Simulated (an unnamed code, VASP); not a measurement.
# Cross-check of CdCl2 between VASP and the unnamed code, part 3 of 3

Wanted: the spread between two codes on one cell, functional and k mesh.  The cell comes out of the VASP series on this material, whose earlier steps may have relaxed, scaled or displaced it; both programs get it as it stands.

VASP 6.6.1 and the unnamed code.

So far: Set-up; the unnamed code: zone-centre phonons, PBEsol; VASP: zone-centre phonons, PBEsol.

## 3. VASP: zone-centre phonons, PBEsol (continued)

Level of this step: PBEsol; plane waves and PAW (Cd, Cl) (VASP).

Numbers of over 12 decimals in the logs are rounded to 6 here.

Parts of OUTCAR (step 3):

```text
ion  position               nearest neighbor table
   1  0.000  0.000  0.000-   3 2.63   3 2.63   2 2.63   2 2.63   3 2.63   2 2.63
   2  0.253  0.253  0.253-   1 2.63   1 2.63   1 2.63
   3  0.747  0.747  0.747-   1 2.63   1 2.63   1 2.63

  LATTYP: Found a trigonal (rhomboedric) cell.
 ALAT       =     6.2300267696
 COS(alpha) =     0.8090535200

 Subroutine GETGRP returns: Found 12 space group operations
 (whereof 12 operations were pure point group operations)

The static configuration has the point symmetry D_3d.

 Found    189 irreducible k-points:

   k-points           NKPTS =    189   k-points in BZ     NKDIM =    189   number of bands    NBANDS=     19

   dimension x,y,z NGX =    42 NGY =   42 NGZ =   42
   dimension x,y,z NGXF=    84 NGYF=   84 NGZF=   84

   ENCUT  =  400.0 eV  29.40 Ry    5.42 a.u.  10.16 10.16 10.16*2*pi/ulx,y,z

   NELECT =      26.0000    total number of electrons

 k-points in reciprocal lattice and weights: Automatic mesh
   0.00000000  0.00000000  0.00000000       0.001
   0.08333333  0.00000000  0.00000000       0.003
   0.16666667  0.00000000  0.00000000       0.003
   0.25000000  0.00000000  0.00000000       0.003
   0.33333333  0.00000000  0.00000000       0.003
   0.41666667  0.00000000  0.00000000       0.003
   0.50000000  0.00000000  0.00000000       0.002
   0.08333333  0.08333333  0.00000000       0.003
   0.16666667  0.08333333 -0.00000000       0.007
[...]
-0.41666667  0.50000000  0.41666667       0.003
   0.50000000  0.50000000  0.50000000       0.001

 average (electrostatic) potential at core
       1 -39.5843       2 -94.1248       3 -94.1248

  Total       -0.1802005     -0.1802005      0.1137543      0.0000000      0.0000000     -0.0000000
  in kB       -3.8644833     -3.8644833      2.4395144      0.0000000      0.0000000     -0.0000000
  external PRESSURE =      -1.7631508 kB  Pullay stress =       0.0000000 kB

  energy-cutoff  :      400.00
  volume of cell :       74.71
      direct lattice vectors                 reciprocal lattice vectors
     1.925000042  1.111399293  5.820000000     0.259740254  0.149961106  0.057273769
    -1.925000042  1.111399293  5.820000000    -0.259740254  0.149961106  0.057273769
     0.000000000 -2.222798585  5.820000000     0.000000000 -0.299922211  0.057273769

 POSITION                                       TOTAL-FORCE (eV/Angst)
 -----------------------------------------------------------------------------------
      0.00000      0.00000      0.00000         0.000000     -0.000000     -0.000000
      0.00000      0.00000      4.40903         0.000000      0.000000      0.000532
      0.00000      0.00000     13.05097         0.000000     -0.000000     -0.000532
 -----------------------------------------------------------------------------------
    total drift:                               -0.000000      0.000000      0.000000

 MACROSCOPIC STATIC DIELECTRIC TENSOR (including local field effects in DFT)
 ------------------------------------------------------
           3.721299     0.000000     0.000000
           0.000000     3.721299     0.000000
           0.000000     0.000000     3.045347
 ------------------------------------------------------

 PIEZOELECTRIC TENSOR (including local field effects)  for field in x, y, z        (C/m^2)
          XX          YY          ZZ          XY          YZ          ZX
  --------------------------------------------------------------------------------
  x     0.00000     0.00000     0.00000     0.00000     0.00000     0.00000
  y     0.00000     0.00000     0.00000     0.00000     0.00000     0.00000
  z     0.00000     0.00000     0.00000     0.00000     0.00000     0.00000

 BORN EFFECTIVE CHARGES (including local field effects) (in |e|, cummulative output)
 ---------------------------------------------------------------------------------
 ion    1
    1     2.64099     0.00000     0.00000
    2     0.00000     2.64099     0.00000
    3     0.00000     0.00000     1.52752
 ion    2
    1    -1.32050     0.00000     0.00000
    2     0.00000    -1.32050    -0.00000
    3     0.00000    -0.00000    -0.76376
 ion    3
    1    -1.32050     0.00000     0.00000
    2     0.00000    -1.32050    -0.00000
    3     0.00000    -0.00000    -0.76376

 Eigenvectors and eigenvalues of the dynamical matrix
 ----------------------------------------------------

   1 f  =    6.636869 THz    41.700677 2PiTHz  221.382114 cm-1    27.447872 meV
             X         Y         Z           dx          dy          dz
      0.000000  0.000000  0.000000    -0.000000   -0.000000    0.000000
      0.000000  0.000000  4.409029     0.000000   -0.000000   -0.707107
      0.000000  0.000000 13.050971     0.000000    0.000000    0.707107

   2 f  =    6.061486 THz    38.085440 2PiTHz  202.189410 cm-1    25.068281 meV
             X         Y         Z           dx          dy          dz
      0.000000  0.000000  0.000000    -0.000000    0.000000    0.622388
      0.000000  0.000000  4.409029     0.000000   -0.000000   -0.553459
      0.000000  0.000000 13.050971     0.000000   -0.000000   -0.553459

   3 f  =    4.617246 THz    29.011014 2PiTHz  154.014756 cm-1    19.095388 meV
             X         Y         Z           dx          dy          dz
      0.000000  0.000000  0.000000     0.000000   -0.621553    0.000000
      0.000000  0.000000  4.409029    -0.000000    0.553928   -0.000000
      0.000000  0.000000 13.050971    -0.000000    0.553928   -0.000000

   4 f  =    4.617246 THz    29.011014 2PiTHz  154.014756 cm-1    19.095388 meV
             X         Y         Z           dx          dy          dz
      0.000000  0.000000  0.000000    -0.621553   -0.000000    0.000000
      0.000000  0.000000  4.409029     0.553928    0.000000   -0.000000
      0.000000  0.000000 13.050971     0.553928    0.000000    0.000000

   5 f  =    3.905537 THz    24.539211 2PiTHz  130.274680 cm-1    16.151994 meV
             X         Y         Z           dx          dy          dz
      0.000000  0.000000  0.000000    -0.000000   -0.000000    0.000000
      0.000000  0.000000  4.409029     0.000000   -0.707107    0.000000
      0.000000  0.000000 13.050971    -0.000000    0.707107   -0.000000

   6 f  =    3.905537 THz    24.539211 2PiTHz  130.274680 cm-1    16.151994 meV
             X         Y         Z           dx          dy          dz
      0.000000  0.000000  0.000000     0.000000    0.000000   -0.000000
      0.000000  0.000000  4.409029     0.707107    0.000000    0.000000
      0.000000  0.000000 13.050971    -0.707107   -0.000000   -0.000000

   7 f/i=    0.002209 THz     0.013878 2PiTHz    0.073679 cm-1     0.009135 meV
             X         Y         Z           dx          dy          dz
      0.000000  0.000000  0.000000    -0.779812   -0.074602   -0.000000
      0.000000  0.000000  4.409029    -0.437507   -0.041855   -0.000000
      0.000000  0.000000 13.050971    -0.437507   -0.041855   -0.000000

   8 f/i=    0.002209 THz     0.013878 2PiTHz    0.073679 cm-1     0.009135 meV
             X         Y         Z           dx          dy          dz
      0.000000  0.000000  0.000000    -0.074602    0.779812   -0.000000
      0.000000  0.000000  4.409029    -0.041855    0.437507   -0.000000
      0.000000  0.000000 13.050971    -0.041855    0.437507   -0.000000

   9 f/i=    0.003559 THz     0.022360 2PiTHz    0.118704 cm-1     0.014717 meV
             X         Y         Z           dx          dy          dz
      0.000000  0.000000  0.000000    -0.000000    0.000000    0.782709
      0.000000  0.000000  4.409029    -0.000000    0.000000    0.440095
      0.000000  0.000000 13.050971    -0.000000    0.000000    0.440095

 MACROSCOPIC STATIC DIELECTRIC TENSOR IONIC CONTRIBUTION
 ------------------------------------------------------
           4.456674     0.000000     0.000000
           0.000000     4.456674     0.000000
           0.000000     0.000000     0.864025
 ------------------------------------------------------

 ELASTIC MODULI CONTR FROM IONIC RELAXATION (kBar)
 Direction    XX          YY          ZZ          XY          YZ          ZX
 --------------------------------------------------------------------------------
 XX        -256.1001   -246.0674   -316.8614      0.0000    -26.2752      0.0000
 YY        -246.0674   -256.1001   -316.8614      0.0000     26.2752      0.0000
 ZZ        -316.8614   -316.8614   -399.8712      0.0000     -0.0000      0.0000
 XY           0.0000      0.0000      0.0000     -5.0164     -0.0000    -28.4628
 YZ         -26.2752     26.2752     -0.0000     -0.0000   -137.6262     -0.0000
 ZX           0.0000      0.0000      0.0000    -28.4628     -0.0000   -161.4974
 --------------------------------------------------------------------------------

 PIEZOELECTRIC TENSOR IONIC CONTR  for field in x, y, z        (C/m^2)
          XX          YY          ZZ          XY          YZ          ZX
  --------------------------------------------------------------------------------
  x     0.00000    -0.00000    -0.00000     0.00000     0.00000     0.00000
  y     0.00000     0.00000     0.00000    -0.00000    -0.00000    -0.00000
  z     0.00000    -0.00000     0.00000     0.00000     0.00000     0.00000
```

Energies printed during the response cycles are not total energies of the cell.

## 4. Comparison

Known differences besides the PAW data sets themselves: the data sets hold 34 valence electrons in the unnamed code (default PAW (the set named soft_2) files) and 26 in VASP; the cutoff is 420 eV in the unnamed code and 400 eV in VASP; the unnamed code makes its cores anew for this functional, VASP keeps those of its PBE data sets; VASP leaves aspherical gradient terms in its spheres out (LASPH is not set), the unnamed code keeps them. Total energies have different zeros and are not compared.

The two programs side by side:

| quantity | unnamed code | VASP | difference |
| --- | --- | --- | --- |
| ε∞ xx | 3.75 | 3.72 | +0.79 % |
| ε∞ yy | 3.75 | 3.72 | +0.79 % |
| ε∞ zz | 3.05 | 3.05 | +0.18 % |
| Born charge of Cd1 (mean of the diagonal) (e) | 2.27 | 2.27 | 0.00 |
| Born charge of Cl2 (mean of the diagonal) (e) | -1.14 | -1.13 | 0.00 |
| mode 4 to 5 (cm⁻¹) | 127.1 | 130.3 | -2.47 % |
| mode 6 to 7 (cm⁻¹) | 150.0 | 154.0 | -2.61 % |
| mode 8 (cm⁻¹) | 199.5 | 202.2 | -1.31 % |
| mode 9 (cm⁻¹) | 219.6 | 221.4 | -0.79 % |

## 5. Results

```yaml
difference_in_mode_6_to_7_zone_centre_phonons_pbesol: -2.6 %
```

In words: The difference in mode 6 to 7 is -2.6 % (zone-centre phonons, PBEsol), within the 3 % picked in this series as the mark of a large difference. How closely two codes agree says nothing of how well the functional describes the real material.

Measured cost of the runs behind these results (PBEsol, CdCl2, 3 atoms, k-mesh 12×12×12), on shared hosts:

| program | run | cutoff | hardware | wall time |
| --- | --- | --- | --- | --- |
| VASP | DFPT phonons and dielectric response | 400 eV | 4 MPI ranks of AMD EPYC 9R45 (Zen 5) | not given |
| unnamed code | DFPT phonons | 420 eV | 4 threads of Intel Xeon at 2.60GHz (Ice Lake) | 3.5 min |

[Lines on the potential files, build, host, timing and source positions are cut from VASP's logs without a mark.]

[Logs are printed without paths, hosts, clocks, repeated set-up lines and the standing remarks that a program may print on its own settings, such as how far it seeks lower states.]

[Hosts, paths, dates, database ids (printed as entryN), source tags and the programs' standing remarks are cut or masked in the printed files.]
